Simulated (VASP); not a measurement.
# RbAsO3 (Pm-3m) in VASP: further runs

Runs on RbAsO3. Level: PBEsol. Tasks: single point.

All numbers are computed with VASP 6.6.1; they aren't measurements. Logs are shortened: lines on timing, memory, paths and dates and some standing lists are left out, and cuts for length are marked.

### Step 1. The cell of the first run

Symmetry: Pm-3m, No. 221, cubic system. The conventional cell has a = 3.619 Å, b = 3.619 Å, c = 3.619 Å, α = 90.00°, β = 90.00°, γ = 90.00°. Rb (site symmetry m-3m) has 12 O at 2.56 Å and 8 As at 3.13 Å within 3.4 Å. Within 2.4 Å of As (site symmetry m-3m) lie 6 O at 1.81 Å. Within 2.4 Å of O (site symmetry 4/mmm) lie 2 As at 1.81 Å.

### Step 2. Single point, PBEsol

File INCAR:

```
SYSTEM = RbAsO3
PREC = Accurate
ENCUT = 520
EDIFF = 1E-6
ISMEAR = -1
SIGMA = 0.05
LREAL = .False.
LASPH = .True.
NELM = 80
ALGO = Normal
ISIF = 2
LWAVE = .False.
LCHARG = .False.
GGA = PS
NBANDS = 24
```

File KPOINTS:

```
Automatic mesh
0
Gamma
  6 6 6
  0 0 0
```

File POSCAR:

```
RbAsO3
1.0
    3.6187851569      0.0000000000      0.0000000000
    0.0000000000      3.6187851569      0.0000000000
    0.0000000000      0.0000000000      3.6187851569
Rb As O
1 1 3
Direct
    0.0000000000      0.0000000000      0.0000000000
    0.5000000000      0.5000000000      0.5000000000
    0.5000000000      0.5000000000      0.0000000000
    0.5000000000      0.0000000000      0.5000000000
    0.0000000000      0.5000000000      0.5000000000
```

Potentials or basis: VASP PAW PBE potentials, release 64 (Rb_sv, As, O).

Run with:

```
$ cat potpaw_PBE.64/Rb_sv/POTCAR potpaw_PBE.64/As/POTCAR potpaw_PBE.64/O/POTCAR > POTCAR
$ mpirun -np 1 vasp_std > vasp.out
```

OUTCAR:

```text
SYSTEM = RbAsO3
   PREC = Accurate
   ENCUT = 520
   EDIFF = 1E-6
   ISMEAR = -1
   LREAL = .False.
   LASPH = .True.
   NELM = 80
   ISIF = 2
   GGA = PS

 ion  position               nearest neighbor table
   1  0.000  0.000  0.000-   3 2.56   4 2.56   5 2.56   4 2.56   5 2.56   3 2.56   5 2.56   5 2.56
                             3 2.56   4 2.56   4 2.56   3 2.56   2 3.13   2 3.13   2 3.13   2 3.13
   2  0.500  0.500  0.500-   3 1.81   4 1.81   5 1.81   3 1.81   4 1.81   5 1.81   1 3.13   1 3.13
                             1 3.13   1 3.13   1 3.13   1 3.13   1 3.13   1 3.13
   3  0.500  0.500  0.000-   2 1.81   2 1.81   1 2.56   1 2.56   1 2.56   1 2.56
   4  0.500  0.000  0.500-   2 1.81   2 1.81   1 2.56   1 2.56   1 2.56   1 2.56
   5  0.000  0.500  0.500-   2 1.81   2 1.81   1 2.56   1 2.56   1 2.56   1 2.56

  LATTYP: Found a simple cubic cell.
 ALAT       =     3.6187851569

  Lattice vectors:

 A1 = (   3.6187851569,   0.0000000000,   0.0000000000)
 A2 = (   0.0000000000,   3.6187851569,   0.0000000000)
 A3 = (   0.0000000000,   0.0000000000,   3.6187851569)

Analysis of symmetry for initial positions (statically):
=====================================================================
 Subroutine PRICEL returns:
 Original cell was already a primitive cell.

 Routine SETGRP: Setting up the symmetry group for a
 simple cubic supercell.

 Subroutine GETGRP returns: Found 48 space group operations
 (whereof 48 operations were pure point group operations)
 out of a pool of 48 trial point group operations.

The static configuration has the point symmetry O_h .

Analysis of symmetry for dynamics (positions and initial velocities):
=====================================================================
 Subroutine PRICEL returns:
 Original cell was already a primitive cell.

 Routine SETGRP: Setting up the symmetry group for a
 simple cubic supercell.

 Subroutine GETGRP returns: Found 48 space group operations
 (whereof 48 operations were pure point group operations)
 out of a pool of 48 trial point group operations.

The dynamic configuration has the point symmetry O_h .

 Subroutine INISYM returns: Found 48 space group operations
 (whereof 48 operations are pure point group operations),
 and found     1 'primitive' translations

----------------------------------------------------------------------------------------

                                     Primitive cell

  volume of cell :      47.3902

  direct lattice vectors                    reciprocal lattice vectors
     3.618785157  0.000000000  0.000000000     0.276335830  0.000000000  0.000000000
     0.000000000  3.618785157  0.000000000     0.000000000  0.276335830  0.000000000
     0.000000000  0.000000000  3.618785157     0.000000000  0.000000000  0.276335830

  length of vectors
     3.618785157  3.618785157  3.618785157     0.276335830  0.276335830  0.276335830

  position of ions in fractional coordinates (direct lattice)
     0.000000000  0.000000000  0.000000000
     0.500000000  0.500000000  0.500000000
     0.500000000  0.500000000  0.000000000
     0.500000000  0.000000000  0.500000000
     0.000000000  0.500000000  0.500000000

  ion indices of the primitive-cell ions
   primitive index   ion index
                 1           1
                 2           2
                 3           3
                 4           4
                 5           5

----------------------------------------------------------------------------------------

 KPOINTS: Automatic mesh

Automatic generation of k-mesh.
 Grid dimensions read from file:
 generate k-points for:    6    6    6

 Generating k-lattice:

  Cartesian coordinates                     Fractional coordinates (reciprocal lattice)
     0.046055972  0.000000000  0.000000000     0.166666667  0.000000000  0.000000000
     0.000000000  0.046055972  0.000000000     0.000000000  0.166666667  0.000000000
     0.000000000  0.000000000  0.046055972     0.000000000  0.000000000  0.166666667

  Length of vectors
     0.046055972  0.046055972  0.046055972

  Shift w.r.t. Gamma in fractional coordinates (k-lattice)
     0.000000000  0.000000000  0.000000000

 Subroutine IBZKPT returns following result:
 ===========================================

 Found     20 irreducible k-points:

 Following reciprocal coordinates:
            Coordinates               Weight
  0.000000  0.000000  0.000000      1.000000
  0.166667  0.000000  0.000000      6.000000
  0.333333  0.000000  0.000000      6.000000
  0.500000  0.000000  0.000000      3.000000
  0.166667  0.166667  0.000000     12.000000
  0.333333  0.166667  0.000000     24.000000
[... 12 lines left out ...]
  0.500000  0.500000  0.333333      6.000000
  0.500000  0.500000  0.500000      1.000000
   k-points           NKPTS =     20   k-points in BZ     NKDIM =     20   number of bands    NBANDS=     24
   number of dos      NEDOS =    301   number of ions     NIONS =      5
   total plane-waves  NPLWV =  21952
   dimension x,y,z NGX =    28 NGY =   28 NGZ =   28
   dimension x,y,z NGXF=    56 NGYF=   56 NGZF=   56
   ions per type =               1   1   3
   NGX,Y,Z   is equivalent  to a cutoff of  12.86, 12.86, 12.86 a.u.
   NGXF,Y,Z  is equivalent  to a cutoff of  25.73, 25.73, 25.73 a.u.
 SYSTEM =  RbAsO3
   PREC   = accura    normal or accurate (medium, high low for compatibility)
   ISTART =      0    job   : 0-new  1-cont  2-samecut
   ICHARG =      2    charge: 1-file 2-atom 10-const
   ISPIN  =      1    spin polarized calculation?
   LNONCOLLINEAR =      F non collinear calculations
   LSORBIT =      F    spin-orbit coupling
   LASPH  =      T    aspherical Exc in radial PAW
   ENCUT  =  520.0 eV  38.22 Ry    6.18 a.u.   6.73  6.73  6.73*2*pi/ulx,y,z
   NELM   =     80;   NELMIN=  2; NELMDL= -5     # of ELM steps
   EDIFF  = 0.1E-05   stopping-criterion for ELM
   LREAL  =      F    real-space projection
   EDIFFG = 0.1E-04   stopping-criterion for IOM
   NSW    =      0    number of steps for IOM
   IBRION =     -1    ionic relax: 0-MD 1-quasi-New 2-CG
   NFREE  =      0    steps in history (QN), initial steepest desc. (CG)
   ISIF   =      2    stress and relaxation
   ISYM   =      2    0-nonsym 1-usesym 2-fastsym
   POTIM  = 0.5000    time-step for ionic-motion
   TEBEG  =    0.0;   TEEND  =   0.0 temperature during run
   PSTRESS=    0.0 pullay stress
   NELECT =      32.0000    total number of electrons
   NUPDOWN=      -1.0000    fix difference up-down
   EMIN   =  10.00;   EMAX   =-10.00  energy-range for DOS
   EFERMI =   0.00;   METHOD = LEGACY
   ISMEAR =    -1;   SIGMA  =   0.05  broadening in eV -4-tet -1-fermi 0-gaus
   EFERMI_NEDOS =   21; number of points for ismear=-14 and -15
   IALGO  =     38    algorithm
   IMIX   =      4    mixing-type and parameters
     AMIX     =   0.40;   BMIX     =  1.00
     AMIX_MAG =   1.60;   BMIX_MAG =  1.00
  volume/ion in A,a.u.               =       9.48        63.96
  Fermi-wavevector in a.u.,A,eV,Ry     =   1.436246  2.714111 28.066115  2.062801
  Thomas-Fermi vector in A             =   2.555455
   LORBIT       =      0    0 simple, 1 ext, 2 COOP (PROOUT), +10 PAW based schemes
   GGA     = PS    functional components
   LHFCALC =     F    Hartree Fock is set to
   AEXX    =    0.0000 exact exchange contribution
   IVDW    =     0    specifies the selected vdW correction
   LEPSILON=     F    determine dielectric tensor
   LRPA    =     F    only Hartree local field effects (RPA)
 non-spin polarized calculation
  energy-cutoff  :      520.00
  volume of cell :       47.39
 maximum number of plane-waves:      1328
 NGX is ok and might be reduce to    28
   NGX = 13   NGY = 13   NGZ = 13

 number of electron      32.0000017 magnetization

 Free energy of the ion-electron system (eV)
  ---------------------------------------------------
  ext. energy  EPLUGINS =         0.00000000
  ---------------------------------------------------
  free energy    TOTEN  =       -25.95670690 eV

  energy without entropy =      -25.95000339  energy(sigma->0) =      -25.95335514

 E-fermi :   5.0921     XC(G=0): -12.5858

 val. band max:        5.0745543708   @ k =   0.5000   0.5000   0.5000
 cond. band min:       5.5852232271   @ k =   0.1667   0.1667   0.0000
 fundamental gap:      0.5106688563
 Fermi energy:         5.0920981105

 k-point     1 :       0.0000    0.0000    0.0000
  band No.  band energies     occupation
      1     -18.9157      2.00000
      2     -15.2960      2.00000
      3     -11.7684      2.00000
      4     -11.7684      2.00000
      5      -4.5978      2.00000
      6      -4.5978      2.00000
[... 16 lines left out ...]
     23      16.1916      0.00000
     24      19.7278      0.00000

 k-point     2 :       0.1667    0.0000    0.0000
  band No.  band energies     occupation
      1     -18.7569      2.00000
      2     -15.3657      2.00000
      3     -12.1941      2.00000
      4     -11.7513      2.00000
      5      -4.3959      2.00000
      6      -4.3959      2.00000
[... 16 lines left out ...]
     23      16.8835      0.00000
     24      18.5814      0.00000

 k-point     3 :       0.3333    0.0000    0.0000
  band No.  band energies     occupation
      1     -18.3655      2.00000
      2     -15.6184      2.00000
      3     -12.8807      2.00000
      4     -11.7170      2.00000
      5      -3.8434      2.00000
      6      -3.8434      2.00000
[... 16 lines left out ...]
     23      16.8619      0.00000
     24      18.6658      0.00000

 k-point     4 :       0.5000    0.0000    0.0000
  band No.  band energies     occupation
      1     -18.1043      2.00000
      2     -15.8417      2.00000
      3     -13.1490      2.00000
      4     -11.7000      2.00000
      5      -3.3656      2.00000
      6      -3.3276      2.00000
[... 16 lines left out ...]
     23      17.4273      0.00000
     24      17.8040      0.00000

 k-point     5 :       0.1667    0.1667    0.0000
  band No.  band energies     occupation
      1     -18.6096      2.00000
      2     -15.3869      2.00000
      3     -12.3680      2.00000
      4     -11.9674      2.00000
      5      -4.4910      2.00000
      6      -4.2020      2.00000
[... 16 lines left out ...]
     23      17.4009      0.00000
     24      17.9806      0.00000

 k-point     6 :       0.3333    0.1667    0.0000
  band No.  band energies     occupation
      1     -18.2552      2.00000
      2     -15.5058      2.00000
      3     -12.9818      2.00000
      4     -12.0238      2.00000
      5      -4.8379      2.00000
      6      -3.6785      2.00000
[... 16 lines left out ...]
     23      16.9149      0.00000
     24      18.4165      0.00000
[... 271 lines left out ...]
 k-point    17 :       0.3333    0.3333    0.3333
  band No.  band energies     occupation
      1     -17.7971      2.00000
      2     -14.6814      2.00000
      3     -13.1267      2.00000
      4     -13.1267      2.00000
      5      -8.1422      2.00000
      6      -3.6588      2.00000
[... 16 lines left out ...]
     23      17.7085      0.00000
     24      19.1338      0.00000

 k-point    18 :       0.5000    0.3333    0.3333
  band No.  band energies     occupation
      1     -17.7218      2.00000
      2     -14.3300      2.00000
      3     -13.4848      2.00000
      4     -13.0751      2.00000
      5      -8.6180      2.00000
      6      -3.9066      2.00000
[... 16 lines left out ...]
     23      18.3305      0.00000
     24      18.5033      0.00000

 k-point    19 :       0.5000    0.5000    0.3333
  band No.  band energies     occupation
      1     -17.6707      2.00000
      2     -13.7542      2.00000
      3     -13.4794      2.00000
      4     -13.4794      2.00000
      5      -9.1731      2.00000
      6      -3.9600      2.00000
[... 16 lines left out ...]
     23      17.9172      0.00000
     24      19.1488      0.00000

 k-point    20 :       0.5000    0.5000    0.5000
  band No.  band energies     occupation
      1     -17.6335      2.00000
      2     -13.4226      2.00000
      3     -13.4226      2.00000
      4     -13.4226      2.00000
      5      -9.9608      2.00000
      6      -4.2735      2.00000
[... 16 lines left out ...]
     23      17.6057      0.00000
     24      20.1824      0.00000

------------------------ aborting loop because EDIFF is reached ----------------------------------------

  FORCE on cell =-STRESS in cart. coord.  units (eV):
  Direction    XX          YY          ZZ          XY          YZ          ZX
  --------------------------------------------------------------------------------------
  -------------------------------------------------------------------------------------
  Total       12.5960802     12.5960802     12.5960802      0.0000000      0.0000000     -0.0000000
  in kB      425.8509291    425.8509291    425.8509291      0.0000000      0.0000000     -0.0000000
  external PRESSURE =     425.8509291 kB  Pullay stress =       0.0000000 kB

 VOLUME and BASIS-vectors are now :
 -----------------------------------------------------------------------------
  energy-cutoff  :      520.00
  volume of cell :       47.39
      direct lattice vectors                 reciprocal lattice vectors
     3.618785157  0.000000000  0.000000000     0.276335830  0.000000000  0.000000000
     0.000000000  3.618785157  0.000000000     0.000000000  0.276335830  0.000000000
     0.000000000  0.000000000  3.618785157     0.000000000  0.000000000  0.276335830

 POSITION                                       TOTAL-FORCE (eV/Angst)
 -----------------------------------------------------------------------------------
      0.00000      0.00000      0.00000         0.000000      0.000000      0.000000
      1.80939      1.80939      1.80939         0.000000      0.000000      0.000000
      1.80939      1.80939      0.00000         0.000000      0.000000      0.000000
      1.80939      0.00000      1.80939         0.000000      0.000000      0.000000
      0.00000      1.80939      1.80939         0.000000      0.000000      0.000000
 -----------------------------------------------------------------------------------
    total drift:                                0.000000      0.000000      0.000000

  FREE ENERGIE OF THE ION-ELECTRON SYSTEM (eV)
  ---------------------------------------------------
  free  energy   TOTEN  =       -25.9567068996 eV

  energy  without entropy=      -25.9500033903  energy(sigma->0) =      -25.95335514
```

Run time: 9.1 s. Hardware: 1 thread of Intel Xeon 6975P-C (Granite Rapids), shared host; peak memory 0.16 GiB.

Results:

```
Free energy            : -25.9567 eV
Pressure               : 42.6 GPa
Band gap on the k mesh : zero (bands 16 and 17 overlap by 0.30 eV)
```

Caveat: the cell stands under pressure; the PAW data sets were made with another functional, which shifts forces and pressure a little.

### Step 3. Single point, PBEsol

This run uses another cell than the first one, of 9.82 Å³/atom.

File INCAR:

```
SYSTEM = RbAsO3
ALGO = Normal
EDIFF = 1E-6
ENCUT = 520
GGA = PS
ISIF = 2
ISMEAR = -1
LASPH = .True.
LCHARG = .True.
LELF = .True.
LREAL = .False.
LVHAR = .True.
LWAVE = .False.
NBANDS = 24
NELM = 100
PREC = Accurate
SIGMA = 0.05
```

File KPOINTS:

```
k-points
0
Gamma
  6 6 6
  0 0 0
```

POSCAR, as its differences from that of step 2:

```diff
@@ -2,5 +2,5 @@
 1.0
-    3.6187851569      0.0000000000      0.0000000000
-    0.0000000000      3.6187851569      0.0000000000
-    0.0000000000      0.0000000000      3.6187851569
+    3.6614064464      0.0000000000      0.0000000000
+    0.0000000000      3.6614064464      0.0000000000
+    0.0000000000      0.0000000000      3.6614064464
 Rb As O
```

Potentials or basis: VASP PAW PBE potentials, release 64 (Rb_sv, As, O).

Run with:

```
$ cat potpaw_PBE.64/Rb_sv/POTCAR potpaw_PBE.64/As/POTCAR potpaw_PBE.64/O/POTCAR > POTCAR
$ mpirun -np 1 vasp_std > vasp.out
```

It took 9.7 s on 1 thread of Intel Xeon 6975P-C (Granite Rapids), shared host; peak memory 0.16 GiB.

Results (log left out):

* Free energy: -26.3534 eV
* Pressure: 32.1 GPa
* Band gap on the k mesh: zero (bands 16 and 17 overlap by 0.35 eV)

Levels at points of the mesh, in eV from the Fermi level:
```csv
k point,band 12,band 13,band 14,band 15,band 16,band 17,band 18,band 19,band 20,band 21
"(0.00, 0.00, 0.00)",-1.48,-1.48,-1.48,-0.34,-0.34,-0.34,8.09,8.09,9.75,9.75
"(0.50, 0.00, 0.00)",-2.30,-1.61,-1.61,-1.37,-1.37,3.19,8.64,10.47,11.26,11.96
"(0.50, 0.50, 0.00)",-2.65,-2.65,-1.16,-1.16,-0.06,6.03,7.21,7.21,11.23,11.84
"(0.50, 0.50, 0.50)",-1.44,-1.44,0.01,0.01,0.01,5.48,5.48,5.48,8.79,12.36
```

Caveat: the cell stands under pressure; the PAW data sets were made with another functional, which shifts forces and pressure a little.

### Step 4. Single point, PBEsol

This run uses another cell than the first one, of 10.26 Å³/atom.

File INCAR:

```
SYSTEM = RbAsO3
PREC     = Accurate       ! precision mode
ENCUT    = 520            ! plane-wave cutoff, eV
EDIFF    = 1E-7           ! SCF threshold, eV
ISMEAR   = -1             ! smearing method
SIGMA    = 0.05           ! smearing width, eV
LREAL    = .FALSE.        ! projectors in reciprocal space
LASPH    = .TRUE.         ! aspherical terms in the spheres
NELM     = 80             ! most SCF steps
ALGO     = Normal         ! electronic algorithm
ISIF     = 2              ! what is computed and relaxed
LWAVE    = .FALSE.        ! write WAVECAR
LCHARG   = .FALSE.        ! write CHGCAR
GGA      = PS             ! functional
NBANDS   = 24             ! bands
```

File KPOINTS:

```
regular mesh
0
G
  6 6 6
  0 0 0
```

POSCAR, as its differences from that of step 3:

```diff
@@ -2,5 +2,5 @@
 1.0
-    3.6614064464      0.0000000000      0.0000000000
-    0.0000000000      3.6614064464      0.0000000000
-    0.0000000000      0.0000000000      3.6614064464
+    3.7154553105      0.0000000000      0.0000000000
+    0.0000000000      3.7154553105      0.0000000000
+    0.0000000000      0.0000000000      3.7154553105
 Rb As O
```

Run with:

```
$ cat potpaw_PBE.64/Rb_sv/POTCAR potpaw_PBE.64/As/POTCAR potpaw_PBE.64/O/POTCAR > POTCAR
$ mpirun -np 1 vasp_std > vasp.out
```

Wall time 11 s (1 thread of Intel Xeon 6975P-C (Granite Rapids), shared host); peak memory 0.16 GiB.

It converged, with:

```yaml
Free_energy: -26.7222 eV
Pressure: 21.6 GPa
Band_gap_on_the_k_mesh: zero (bands 16 and 17 overlap by 0.40 eV)
```

Levels at points of the mesh, in eV from the Fermi level:
| k point | band 12 | band 13 | band 14 | band 15 | band 16 | band 17 | band 18 | band 19 | band 20 | band 21 |
| --- | --- | --- | --- | --- | --- | --- | --- | --- | --- | --- |
| (0.00, 0.00, 0.00) | -1.33 | -1.33 | -1.33 | -0.33 | -0.33 | -0.33 | 8.16 | 8.16 | 9.81 | 9.81 |
| (0.50, 0.00, 0.00) | -2.07 | -1.45 | -1.45 | -1.29 | -1.29 | 2.79 | 8.19 | 10.40 | 11.08 | 11.64 |
| (0.50, 0.50, 0.00) | -2.42 | -2.42 | -1.14 | -1.14 | 0.00 | 5.52 | 6.84 | 6.84 | 10.87 | 11.70 |
| (0.50, 0.50, 0.50) | -1.47 | -1.47 | 0.07 | 0.07 | 0.07 | 5.20 | 5.20 | 5.20 | 8.13 | 12.21 |

Caveat: the cell stands under pressure; the PAW data sets were made with another functional, which shifts forces and pressure a little.

(Continued in part 2 of 2.)
